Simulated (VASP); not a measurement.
# LaB2Rh3 (P6/mmm) in VASP: single point with PBEsol

Aim: the single point of LaB2Rh3 with PBEsol.

All numbers are computed with VASP 6.6.1; they aren't measurements. Logs are shortened: lines on timing, memory, paths and dates and some standing lists are left out, and cuts for length are marked.

## 1. Starting point

Symmetry: P6/mmm, No. 191, hexagonal system. The conventional cell has a = 5.446 Å, b = 5.446 Å, c = 3.117 Å, α = 90.00°, β = 90.00°, γ = 120.00°. Around La (site symmetry 6/mmm) lie 2 La at 3.12 Å and 12 Rh at 3.14 Å and 6 B at 3.14 Å. B (site symmetry -6m2) has 6 Rh at 2.21 Å as nearest neighbours. Rh (site symmetry mmm) is surrounded by 4 B at 2.21 Å.

## 2. Single point, PBEsol

File INCAR:

```
PREC = Accurate ; ENCUT = 520
EDIFF = 1E-7 ; ISMEAR = 0
SIGMA = 0.1 ; LREAL = False
LASPH = True ; NELM = 60
ALGO = Fast ; ISIF = 2
LWAVE = False ; LCHARG = False
GGA = PS ; NBANDS = 40
```

File KPOINTS:

```
Automatic mesh
0
Gamma
  9 9 12
```

File POSCAR:

```
LaB2Rh3
1.0
    5.4464851524      0.0000000000      0.0000000000
   -2.7232425762      4.7167945033      0.0000000000
    0.0000000000      0.0000000000      3.1174106859
La B Rh
1 2 3
Direct
    0.0000000000      0.0000000000      0.0000000000
    0.3333333333      0.6666666667      0.0000000000
    0.6666666667      0.3333333333      0.0000000000
    0.5000000000      0.0000000000      0.5000000000
    0.5000000000      0.5000000000      0.5000000000
    0.0000000000      0.5000000000      0.5000000000
```

Potentials or basis: VASP PAW PBE potentials, release 64 (La, B, Rh_pv).

On the command line:

```sh
$ cat potpaw_PBE.64/La/POTCAR potpaw_PBE.64/B/POTCAR potpaw_PBE.64/Rh_pv/POTCAR > POTCAR
$ mpirun -np 1 vasp_std > vasp.out
```

OUTCAR:

```text
PREC = Accurate
   ENCUT = 520
   EDIFF = 1E-7
   ISMEAR = 0
   LREAL = False
   LASPH = True
   NELM = 60
   ISIF = 2
   GGA = PS

 ion  position               nearest neighbor table
   1  0.000  0.000  0.000-   5 3.14   6 3.14   5 3.14   6 3.14   6 3.14   6 3.14   5 3.14   5 3.14
                             4 3.14   4 3.14   4 3.14   4 3.14
   2  0.333  0.667  0.000-   4 2.21   4 2.21   6 2.21   6 2.21   5 2.21   5 2.21
   3  0.667  0.333  0.000-   4 2.21   4 2.21   6 2.21   6 2.21   5 2.21   5 2.21
   4  0.500  0.000  0.500-   2 2.21   3 2.21   2 2.21   3 2.21   5 2.72   6 2.72   5 2.72   6 2.72
                             1 3.14   1 3.14   1 3.14   1 3.14
   5  0.500  0.500  0.500-   2 2.21   3 2.21   2 2.21   3 2.21   4 2.72   4 2.72   6 2.72   6 2.72
                             1 3.14   1 3.14   1 3.14   1 3.14
   6  0.000  0.500  0.500-   2 2.21   3 2.21   2 2.21   3 2.21   4 2.72   4 2.72   5 2.72   5 2.72
                             1 3.14   1 3.14   1 3.14   1 3.14

  LATTYP: Found a hexagonal cell.
 ALAT       =     5.4464851524
 C/A-ratio  =     0.5723710978

  Lattice vectors:

 A1 = (   5.4464851524,   0.0000000000,   0.0000000000)
 A2 = (  -2.7232425762,   4.7167945033,   0.0000000000)
 A3 = (   0.0000000000,   0.0000000000,   3.1174106859)

Analysis of symmetry for initial positions (statically):
=====================================================================
 Subroutine PRICEL returns:
 Original cell was already a primitive cell.

 Routine SETGRP: Setting up the symmetry group for a
 hexagonal supercell.

 Subroutine GETGRP returns: Found 24 space group operations
 (whereof 24 operations were pure point group operations)
 out of a pool of 24 trial point group operations.

The static configuration has the point symmetry D_6h.

Analysis of symmetry for dynamics (positions and initial velocities):
=====================================================================
 Subroutine PRICEL returns:
 Original cell was already a primitive cell.

 Routine SETGRP: Setting up the symmetry group for a
 hexagonal supercell.

 Subroutine GETGRP returns: Found 24 space group operations
 (whereof 24 operations were pure point group operations)
 out of a pool of 24 trial point group operations.

The dynamic configuration has the point symmetry D_6h.

 Subroutine INISYM returns: Found 24 space group operations
 (whereof 24 operations are pure point group operations),
 and found     1 'primitive' translations

----------------------------------------------------------------------------------------

                                     Primitive cell

  volume of cell :      80.0861

  direct lattice vectors                    reciprocal lattice vectors
     5.446485152  0.000000000  0.000000000     0.183604650  0.106004194  0.000000000
    -2.723242576  4.716794503  0.000000000     0.000000000  0.212008388  0.000000000
     0.000000000  0.000000000  3.117410686     0.000000000  0.000000000  0.320779038

  length of vectors
     5.446485152  5.446485152  3.117410686     0.212008388  0.212008388  0.320779038

  position of ions in fractional coordinates (direct lattice)
     0.000000000  0.000000000  0.000000000
     0.333333333  0.666666667  0.000000000
     0.666666667  0.333333333  0.000000000
     0.500000000  0.000000000  0.500000000
     0.500000000  0.500000000  0.500000000
     1.000000000  0.500000000  0.500000000

  ion indices of the primitive-cell ions
   primitive index   ion index
                 1           1
                 2           2
                 3           3
                 4           4
                 5           5
                 6           6

----------------------------------------------------------------------------------------

 KPOINTS: Automatic mesh

Automatic generation of k-mesh.
 Grid dimensions read from file:
 generate k-points for:    9    9   12

 Generating k-lattice:

  Cartesian coordinates                     Fractional coordinates (reciprocal lattice)
     0.020400517  0.011778244  0.000000000     0.111111111 -0.000000000  0.000000000
     0.000000000  0.023556488  0.000000000     0.000000000  0.111111111  0.000000000
     0.000000000  0.000000000  0.026731586     0.000000000  0.000000000  0.083333333

  Length of vectors
     0.023556488  0.023556488  0.026731586

  Shift w.r.t. Gamma in fractional coordinates (k-lattice)
     0.000000000  0.000000000  0.000000000

 Subroutine IBZKPT returns following result:
 ===========================================

 Found     84 irreducible k-points:

 Following reciprocal coordinates:
            Coordinates               Weight
  0.000000  0.000000  0.000000      1.000000
  0.111111  0.000000  0.000000      6.000000
  0.222222  0.000000  0.000000      6.000000
  0.333333  0.000000  0.000000      6.000000
  0.444444  0.000000  0.000000      6.000000
  0.111111  0.111111  0.000000      6.000000
[... 16 lines left out ...]
  0.333333  0.222222  0.083333     24.000000
  0.333333  0.333333  0.083333      4.000000
 [... further k-points ...]
   k-points           NKPTS =     84   k-points in BZ     NKDIM =     84   number of bands    NBANDS=     40
   number of dos      NEDOS =    301   number of ions     NIONS =      6
   total plane-waves  NPLWV =  42336
   dimension x,y,z NGX =    42 NGY =   42 NGZ =   24
   dimension x,y,z NGXF=    84 NGYF=   84 NGZF=   48
   ions per type =               1   2   3
   NGX,Y,Z   is equivalent  to a cutoff of  12.82, 12.82, 12.80 a.u.
   NGXF,Y,Z  is equivalent  to a cutoff of  25.64, 25.64, 25.60 a.u.
 SYSTEM =  unknown system
   PREC   = accura    normal or accurate (medium, high low for compatibility)
   ISTART =      0    job   : 0-new  1-cont  2-samecut
   ICHARG =      2    charge: 1-file 2-atom 10-const
   ISPIN  =      1    spin polarized calculation?
   LNONCOLLINEAR =      F non collinear calculations
   LSORBIT =      F    spin-orbit coupling
   LASPH  =      T    aspherical Exc in radial PAW
   ENCUT  =  520.0 eV  38.22 Ry    6.18 a.u.  10.13 10.13  5.80*2*pi/ulx,y,z
   NELM   =     60;   NELMIN=  2; NELMDL= -5     # of ELM steps
   EDIFF  = 0.1E-06   stopping-criterion for ELM
   LREAL  =      F    real-space projection
   EDIFFG = 0.1E-05   stopping-criterion for IOM
   NSW    =      0    number of steps for IOM
   IBRION =     -1    ionic relax: 0-MD 1-quasi-New 2-CG
   NFREE  =      0    steps in history (QN), initial steepest desc. (CG)
   ISIF   =      2    stress and relaxation
   ISYM   =      2    0-nonsym 1-usesym 2-fastsym
   POTIM  = 0.5000    time-step for ionic-motion
   TEBEG  =    0.0;   TEEND  =   0.0 temperature during run
   PSTRESS=    0.0 pullay stress
   NELECT =      62.0000    total number of electrons
   NUPDOWN=      -1.0000    fix difference up-down
   EMIN   =  10.00;   EMAX   =-10.00  energy-range for DOS
   EFERMI =   0.00;   METHOD = LEGACY
   ISMEAR =     0;   SIGMA  =   0.10  broadening in eV -4-tet -1-fermi 0-gaus
   EFERMI_NEDOS =   21; number of points for ismear=-14 and -15
   IALGO  =     68    algorithm
   IMIX   =      4    mixing-type and parameters
     AMIX     =   0.40;   BMIX     =  1.00
     AMIX_MAG =   1.60;   BMIX_MAG =  1.00
  volume/ion in A,a.u.               =      13.35        90.07
  Fermi-wavevector in a.u.,A,eV,Ry     =   1.503210  2.840655 30.744269  2.259640
  Thomas-Fermi vector in A             =   2.614350
   LORBIT       =      0    0 simple, 1 ext, 2 COOP (PROOUT), +10 PAW based schemes
   GGA     = PS    functional components
   LHFCALC =     F    Hartree Fock is set to
   AEXX    =    0.0000 exact exchange contribution
   IVDW    =     0    specifies the selected vdW correction
   LEPSILON=     F    determine dielectric tensor
   LRPA    =     F    only Hartree local field effects (RPA)
 non-spin polarized calculation
 RMM-DIIS sequential band-by-band and
 Gauss-broadening in eV      SIGMA  =   0.10
  energy-cutoff  :      520.00
  volume of cell :       80.09
 maximum number of plane-waves:      2176
 NGX is ok and might be reduce to    42
   NGX = 21   NGY = 21   NGZ = 11

 number of electron      61.9999997 magnetization

 Free energy of the ion-electron system (eV)
  ---------------------------------------------------
  ext. energy  EPLUGINS =         0.00000000
  ---------------------------------------------------
  free energy    TOTEN  =       -48.06735344 eV

  energy without entropy =      -48.05672323  energy(sigma->0) =      -48.06203834

 E-fermi :  11.1071     XC(G=0): -12.9836

 val. band max:       11.0916549786   @ k =   0.0000   0.0000   0.0000
 cond. band min:      11.1160667387   @ k =   0.3333   0.3333   0.5000
 fundamental gap:      0.0244117601
 Fermi energy:        11.1071423339

 k-point     1 :       0.0000    0.0000    0.0000
  band No.  band energies     occupation
      1     -35.9741      2.00000
      2     -35.6026      2.00000
      3     -35.6026      2.00000
      4     -35.5038      2.00000
      5     -35.4456      2.00000
      6     -35.4456      2.00000
[... 32 lines left out ...]
     39      14.2379      0.00000
     40      14.2771      0.00000

 k-point     2 :       0.1111    0.0000    0.0000
  band No.  band energies     occupation
      1     -35.9630      2.00000
      2     -35.6088      2.00000
      3     -35.5984      2.00000
      4     -35.5023      2.00000
      5     -35.4472      2.00000
      6     -35.4456      2.00000
[... 32 lines left out ...]
     39      14.2503      0.00000
     40      14.2708      0.00000

 k-point     3 :       0.2222    0.0000    0.0000
  band No.  band energies     occupation
      1     -35.9321      2.00000
      2     -35.6277      2.00000
      3     -35.5874      2.00000
      4     -35.4979      2.00000
      5     -35.4516      2.00000
      6     -35.4456      2.00000
[... 32 lines left out ...]
     39      14.2456      0.00000
     40      14.3042      0.00000

 k-point     4 :       0.3333    0.0000    0.0000
  band No.  band energies     occupation
      1     -35.8887      2.00000
      2     -35.6578      2.00000
      3     -35.5740      2.00000
      4     -35.4916      2.00000
      5     -35.4580      2.00000
      6     -35.4456      2.00000
[... 32 lines left out ...]
     39      14.3103      0.00000
     40      14.3816      0.00000
[... 772 lines left out ...]
     39      14.2802      0.00000
     40      14.3714      0.00000

 k-point    23 :       0.3333    0.2222    0.0833
  band No.  band energies     occupation
      1     -35.8179      2.00000
      2     -35.7225      2.00000
      3     -35.5536      2.00000
      4     -35.4877      2.00000
      5     -35.4743      2.00000
      6     -35.4516      2.00000
[... 32 lines left out ...]
     39      14.2914      0.00000
     40      14.3619      0.00000

 k-point    24 :       0.3333    0.3333    0.0833
  band No.  band energies     occupation
      1     -35.7703      2.00000
      2     -35.7703      2.00000
      3     -35.5490      2.00000
      4     -35.4810      2.00000
      5     -35.4810      2.00000
      6     -35.4516      2.00000
[... 32 lines left out ...]
     39      14.3165      0.00000
     40      14.3167      0.00000

 [... further k-points ...]
[... 5 lines left out ...]
  --------------------------------------------------------------------------------------
  -------------------------------------------------------------------------------------
  Total       -0.0341537     -0.0341537      0.0166153      0.0000000      0.0000000      0.0000000
  in kB       -0.6832684     -0.6832684      0.3324002      0.0000000      0.0000000      0.0000000
  external PRESSURE =      -0.3447122 kB  Pullay stress =       0.0000000 kB

 VOLUME and BASIS-vectors are now :
 -----------------------------------------------------------------------------
  energy-cutoff  :      520.00
  volume of cell :       80.09
      direct lattice vectors                 reciprocal lattice vectors
     5.446485152  0.000000000  0.000000000     0.183604650  0.106004194  0.000000000
    -2.723242576  4.716794503  0.000000000     0.000000000  0.212008388  0.000000000
     0.000000000  0.000000000  3.117410686     0.000000000  0.000000000  0.320779038

 POSITION                                       TOTAL-FORCE (eV/Angst)
 -----------------------------------------------------------------------------------
      0.00000      0.00000      0.00000         0.000000      0.000000     -0.000000
     -0.00000      3.14453      0.00000        -0.000000      0.000000      0.000000
      2.72324      1.57226      0.00000         0.000000      0.000000     -0.000000
      2.72324      0.00000      1.55871         0.000000      0.000000     -0.000000
      1.36162      2.35840      1.55871        -0.000000      0.000000     -0.000000
     -1.36162      2.35840      1.55871         0.000000      0.000000     -0.000000
 -----------------------------------------------------------------------------------
    total drift:                                0.000000     -0.000000     -0.000000

  FREE ENERGIE OF THE ION-ELECTRON SYSTEM (eV)
  ---------------------------------------------------
  free  energy   TOTEN  =       -48.0673534423 eV

  energy  without entropy=      -48.0567232280  energy(sigma->0) =      -48.06203834
```

It took 14 min on 1 thread of Intel Xeon Platinum 8375C at 2.90GHz (Ice Lake), shared host; peak memory 0.4 GiB.

Results:

```yaml
Free_energy: -48.0674 eV
Pressure: 0.0 GPa
Band_gap_on_the_k_mesh: none (metal or under the smearing width)
```

Caveat: the PAW data sets were made with another functional, which shifts forces and pressure a little.
